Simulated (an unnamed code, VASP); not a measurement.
# Cross-check of ScPt between VASP and the unnamed code

Aim: how closely do two programs agree when they are given the same cell, functional and k mesh? The cell is taken from a series of runs on this material, whose earlier steps may have relaxed, scaled, displaced or heated it; both programs get it as it stands.

Method: plane waves, with VASP 6.6.1 beside it; PBEsol, in the unnamed code.

### Step 1. The structure

Symmetry: Pm-3m, No. 221, cubic system. Conventional cell: a = 3.259 Å, b = 3.259 Å, c = 3.259 Å, α = 90.00°, β = 90.00°, γ = 90.00°. Nearest to Sc lie 8 Pt at 2.82 Å. Nearest to Pt lie 8 Sc at 2.82 Å. Farther neighbours are not listed.

### Step 2. VASP: zone-centre phonons, PBEsol

Second derivatives magnify differences that forces hide, and they need a tight electronic threshold.

Lines of VASP's logs that name or quote its potential files are left out.

File INCAR:

```
SYSTEM = ScPt
PREC = Accurate
ENCUT = 500
EDIFF = 1E-08
NELM = 120
ISMEAR = 1
SIGMA = 0.2
LREAL = .FALSE.
ALGO = Normal
GGA = PS
NBANDS = 16
LASPH = .TRUE.
LORBIT = 11
LWAVE = .FALSE.
LCHARG = .FALSE.
ISIF = 2
IBRION = 8
GGA_COMPAT = .FALSE.
KPAR = 2
```

File POSCAR:

```
ScPt
1.0
    3.2589427399      0.0000000000      0.0000000000
    0.0000000000      3.2589427399      0.0000000000
    0.0000000000      0.0000000000      3.2589427399
Sc Pt
1 1
Direct
    0.5000000000      0.5000000000      0.5000000000
    0.0000000000      0.0000000000      0.0000000000
```

File KPOINTS:

```
Automatic mesh
0
Gamma
16 16 16
0 0 0
```

PAW data sets: Sc_sv and Pt (PBE family, release 64).

On the command line:

```sh
mpirun -np 2 vasp_std
```

Numbers of over 12 decimals in the logs are rounded to 6 here.

Log:

```text
[banner, memory and clock lines left out]
running    2 mpi-ranks, on    1 nodes
 distrk:  each k-point on    1 cores,    2 groups
 distr:  one band on    1 cores,    1 groups

 POSCAR found type information on POSCAR ScPt
 POSCAR found :  2 types and       2 ions
|                                                                             |
|               ----> ADVICE to this user running VASP <----                  |
|                                                                             |
|     You enforced a specific xc type in the INCAR file but a different       |
|     [... a line on the potential file left out ...]
|     I HOPE YOU KNOW WHAT YOU ARE DOING!                                     |
|                                                                             |

 LDA part: xc-table for (Slater+PW92), standard interpolation
 POSCAR, INCAR and KPOINTS ok, starting setup
 FFT: planning ... GRIDC
 FFT: planning ... GRID_SOFT
 FFT: planning ... GRID
 WAVECAR not read
 entering main loop
       N       E                     dE             d eps       ncg     rms          rms(c)
DAV:   1     0.185847121792E+03    0.18585E+03   -0.10523E+04  5488   0.132E+03
DAV:   2    -0.788212646035E+01   -0.19373E+03   -0.18923E+03  5576   0.385E+02
DAV:   3    -0.172554303302E+02   -0.93733E+01   -0.90259E+01  7304   0.851E+01
DAV:   4    -0.173902444420E+02   -0.13481E+00   -0.13473E+00  6200   0.109E+01
DAV:   5    -0.173943297597E+02   -0.40853E-02   -0.40852E-02  7528   0.179E+00    0.103E+01
DAV:   6    -0.161987205771E+02    0.11956E+01   -0.21648E+00  7704   0.203E+01    0.412E+00
DAV:   7    -0.159913447456E+02    0.20738E+00   -0.83089E-01  7768   0.877E+00    0.954E-01
DAV:   8    -0.159795029517E+02    0.11842E-01   -0.49170E-02  7896   0.190E+00    0.568E-01
DAV:   9    -0.159754571639E+02    0.40458E-02   -0.21538E-02  6600   0.227E+00    0.254E-01
DAV:  10    -0.159745623479E+02    0.89482E-03   -0.60420E-03  7096   0.108E+00    0.541E-02
DAV:  11    -0.159745150976E+02    0.47250E-04   -0.21097E-04  7384   0.191E-01    0.881E-03
DAV:  12    -0.159745129424E+02    0.21552E-05   -0.15312E-05  8208   0.416E-02    0.333E-03
DAV:  13    -0.159745129994E+02   -0.56956E-07   -0.76266E-07  7944   0.112E-02    0.151E-03
DAV:  14    -0.159745129127E+02    0.86657E-07   -0.47779E-08  6160   0.244E-03    0.122E-04
DAV:  15    -0.159745129167E+02   -0.40429E-08   -0.34166E-09  2856   0.869E-04
   1 F= -.15974513E+02 E0= -.15974912E+02  d E =0.119744E-02
 Linear response reoptimize wavefunctions to high precision
DAV:   1    -0.159745129186E+02   -0.18108E-08   -0.19252E-09  3520   0.553E-04
DAV:   2    -0.159745129186E+02   -0.25921E-10   -0.10253E-10  2832   0.109E-04
 Linear response DOF=           2
 Linear response progress:
  Degree of freedom:   1/  2
       N       E                     dE             d eps       ncg     rms          rms(c)
RMM:   1    -0.769562350080E+00   -0.76956E+00   -0.66943E+01 13721   0.169E+02
RMM:   2    -0.761755692663E+00    0.78067E-02   -0.14745E-01 17714   0.467E+00    0.158E-01
RMM:   3    -0.762476301569E+00   -0.72061E-03   -0.23755E-02 20796   0.127E+00    0.562E-02
RMM:   4    -0.761007548147E+00    0.14688E-02   -0.16288E-03 23731   0.346E-01    0.282E-02
RMM:   5    -0.760700415041E+00    0.30713E-03   -0.43209E-04 25753   0.129E-01    0.125E-02
RMM:   6    -0.760827774993E+00   -0.12736E-03   -0.24411E-05 22458   0.510E-02    0.487E-03
RMM:   7    -0.760877757326E+00   -0.49982E-04   -0.56375E-06 25393   0.171E-02    0.192E-03
RMM:   8    -0.760874360794E+00    0.33965E-05   -0.78854E-07 24804   0.582E-03    0.145E-03
RMM:   9    -0.760898320085E+00   -0.23959E-04   -0.29738E-07 24240   0.354E-03    0.543E-04
RMM:  10    -0.760911936633E+00   -0.13617E-04   -0.10512E-07 24927   0.123E-03    0.771E-05
RMM:  11    -0.760912352223E+00   -0.41559E-06   -0.37399E-08 24680   0.593E-04    0.343E-05
RMM:  12    -0.760913175266E+00   -0.82304E-06   -0.12844E-08 24957   0.268E-04    0.131E-05
RMM:  13    -0.760913407166E+00   -0.23190E-06   -0.31753E-08 26078   0.131E-04    0.433E-06
RMM:  14    -0.760913493082E+00   -0.85916E-07   -0.11780E-08 23649   0.759E-05    0.327E-06
RMM:  15    -0.760913407154E+00    0.85928E-07   -0.29872E-09 23279   0.456E-05    0.171E-06
RMM:  16    -0.760913401610E+00    0.55435E-08   -0.73981E-09 21251   0.284E-05    0.196E-06
 first order change of Fermi-energy  -0.17961E-03
 force on displaced ion       1 direction 1 :  -3.873   0.000   0.000
 Linear response progress:
  Degree of freedom:   2/  2
       N       E                     dE             d eps       ncg     rms          rms(c)
RMM:   1    -0.247595362499E+00   -0.24760E+00   -0.21696E-01 25799   0.331E+00
RMM:   2    -0.249893845692E+00   -0.22985E-02   -0.16135E-02 21053   0.776E-01    0.107E-01
RMM:   3    -0.250151026199E+00   -0.25718E-03   -0.86991E-04 20347   0.185E-01    0.673E-02
RMM:   4    -0.250639323064E+00   -0.48830E-03   -0.46802E-04 20440   0.144E-01    0.131E-02
RMM:   5    -0.250608024969E+00    0.31298E-04   -0.24132E-05 21923   0.401E-02    0.865E-03
RMM:   6    -0.250567088226E+00    0.40937E-04   -0.33361E-06 22380   0.136E-02    0.410E-03
RMM:   7    -0.250541932818E+00    0.25155E-04   -0.14352E-06 20400   0.788E-03    0.143E-03
RMM:   8    -0.250526585181E+00    0.15348E-04   -0.26272E-07 22712   0.385E-03    0.730E-04
RMM:   9    -0.250529750824E+00   -0.31656E-05   -0.10275E-07 20619   0.222E-03    0.281E-04
RMM:  10    -0.250527224083E+00    0.25267E-05   -0.11339E-08 21414   0.682E-04    0.526E-05
RMM:  11    -0.250526852661E+00    0.37142E-06   -0.14036E-10 22343   0.209E-04    0.130E-05
RMM:  12    -0.250526818231E+00    0.34431E-07   -0.32752E-10 23468   0.680E-05    0.107E-05
RMM:  13    -0.250526930250E+00   -0.11202E-06   -0.16432E-12 22856   0.326E-05    0.364E-06
RMM:  14    -0.250526894476E+00    0.35775E-07   -0.13661E-10 21233   0.163E-05    0.699E-07
RMM:  15    -0.250526899279E+00   -0.48036E-08   -0.74064E-11 19177   0.100E-05    0.251E-07
 first order change of Fermi-energy   0.42762E-03
 force on displaced ion       2 direction 1 :  -3.879   0.000   0.000
 Linear response finished
```

From OUTCAR (step 2):

```text
ion  position               nearest neighbor table
   1  0.500  0.500  0.500-   2 2.82   2 2.82   2 2.82   2 2.82   2 2.82   2 2.82   2 2.82   2 2.82

  LATTYP: Found a simple cubic cell.
 ALAT       =     3.2589427399

 Subroutine GETGRP returns: Found 48 space group operations
 (whereof 48 operations were pure point group operations)

The static configuration has the point symmetry O_h .

 Found    165 irreducible k-points:

   k-points           NKPTS =    165   k-points in BZ     NKDIM =    165   number of bands    NBANDS=     16

   dimension x,y,z NGX =    24 NGY =   24 NGZ =   24
   dimension x,y,z NGXF=    48 NGYF=   48 NGZF=   48

   ENCUT  =  500.0 eV  36.75 Ry    6.06 a.u.   5.94  5.94  5.94*2*pi/ulx,y,z

   NELECT =      21.0000    total number of electrons

 k-points in reciprocal lattice and weights: Automatic mesh
   0.00000000  0.00000000  0.00000000       0.000
   0.06250000  0.00000000  0.00000000       0.001
   0.12500000  0.00000000  0.00000000       0.001
   0.18750000  0.00000000  0.00000000       0.001
   0.25000000  0.00000000  0.00000000       0.001
   0.31250000  0.00000000  0.00000000       0.001
   0.37500000  0.00000000  0.00000000       0.001
   0.43750000  0.00000000  0.00000000       0.001
   0.50000000  0.00000000  0.00000000       0.001
[...]
0.50000000  0.50000000  0.43750000       0.001
   0.50000000  0.50000000  0.50000000       0.000

 average (electrostatic) potential at core
       1 -43.0383       2 -66.0705

  Total        0.0375843      0.0375843      0.0375843     -0.0000000     -0.0000000      0.0000000
  in kB        1.7397482      1.7397482      1.7397482     -0.0000000     -0.0000000      0.0000000
  external PRESSURE =       1.7397482 kB  Pullay stress =       0.0000000 kB

  energy-cutoff  :      500.00
  volume of cell :       34.61
      direct lattice vectors                 reciprocal lattice vectors
     3.258942740  0.000000000  0.000000000     0.306847981  0.000000000  0.000000000
     0.000000000  3.258942740  0.000000000     0.000000000  0.306847981  0.000000000
     0.000000000  0.000000000  3.258942740     0.000000000  0.000000000  0.306847981

 POSITION                                       TOTAL-FORCE (eV/Angst)
 -----------------------------------------------------------------------------------
      1.62947      1.62947      1.62947         0.000000      0.000000      0.000000
      0.00000      0.00000      0.00000         0.000000      0.000000      0.000000
 -----------------------------------------------------------------------------------
    total drift:                                0.000000      0.000000     -0.000000

 Eigenvectors and eigenvalues of the dynamical matrix
 ----------------------------------------------------

   1 f  =    5.090477 THz    31.984411 2PiTHz  169.800041 cm-1    21.052512 meV
             X         Y         Z           dx          dy          dz
      1.629471  1.629471  1.629471     0.901375    0.000000    0.000000
      0.000000  0.000000  0.000000    -0.433039   -0.000000    0.000000

   2 f  =    5.090477 THz    31.984411 2PiTHz  169.800041 cm-1    21.052512 meV
             X         Y         Z           dx          dy          dz
      1.629471  1.629471  1.629471     0.000000   -0.637368    0.637368
      0.000000  0.000000  0.000000     0.000000    0.306205   -0.306205

   3 f  =    5.090477 THz    31.984411 2PiTHz  169.800041 cm-1    21.052512 meV
             X         Y         Z           dx          dy          dz
      1.629471  1.629471  1.629471     0.000000   -0.637368   -0.637368
      0.000000  0.000000  0.000000     0.000000    0.306205    0.306205

   4 f/i=    0.001529 THz     0.009608 2PiTHz    0.051005 cm-1     0.006324 meV
             X         Y         Z           dx          dy          dz
      1.629471  1.629471  1.629471    -0.290740    0.248327    0.203289
      0.000000  0.000000  0.000000    -0.605179    0.516896    0.423148

   5 f/i=    0.001529 THz     0.009608 2PiTHz    0.051005 cm-1     0.006324 meV
             X         Y         Z           dx          dy          dz
      1.629471  1.629471  1.629471    -0.320908   -0.222084   -0.187670
      0.000000  0.000000  0.000000    -0.667972   -0.462269   -0.390637

   6 f/i=    0.001529 THz     0.009608 2PiTHz    0.051005 cm-1     0.006324 meV
             X         Y         Z           dx          dy          dz
      1.629471  1.629471  1.629471    -0.003363   -0.276650    0.333131
      0.000000  0.000000  0.000000    -0.007001   -0.575850    0.693416

 ELASTIC MODULI CONTR FROM IONIC RELAXATION (kBar)
 Direction    XX          YY          ZZ          XY          YZ          ZX
 --------------------------------------------------------------------------------
 XX           0.0000      0.0000      0.0000      0.0000      0.0000      0.0000
 YY           0.0000      0.0000      0.0000      0.0000      0.0000      0.0000
 ZZ           0.0000      0.0000      0.0000      0.0000      0.0000      0.0000
 XY           0.0000      0.0000      0.0000      0.0000      0.0000      0.0000
 YZ           0.0000      0.0000      0.0000      0.0000      0.0000      0.0000
 ZX           0.0000      0.0000      0.0000      0.0000      0.0000      0.0000
 --------------------------------------------------------------------------------
```

(Continued in part 2 of 2.)

[Lines on the potential files, build, host, timing and source positions are cut from VASP's logs without a mark.]

[Logs are printed without paths, hosts, clocks, repeated set-up lines and the standing remarks that a program may print on its own settings, such as how far it seeks lower states.]

[Hosts, paths, dates, database ids (printed as entryN), source tags and the programs' standing remarks are cut or masked in the printed files.]

[VASP runs that did not converge can be left out without a line of their own.]
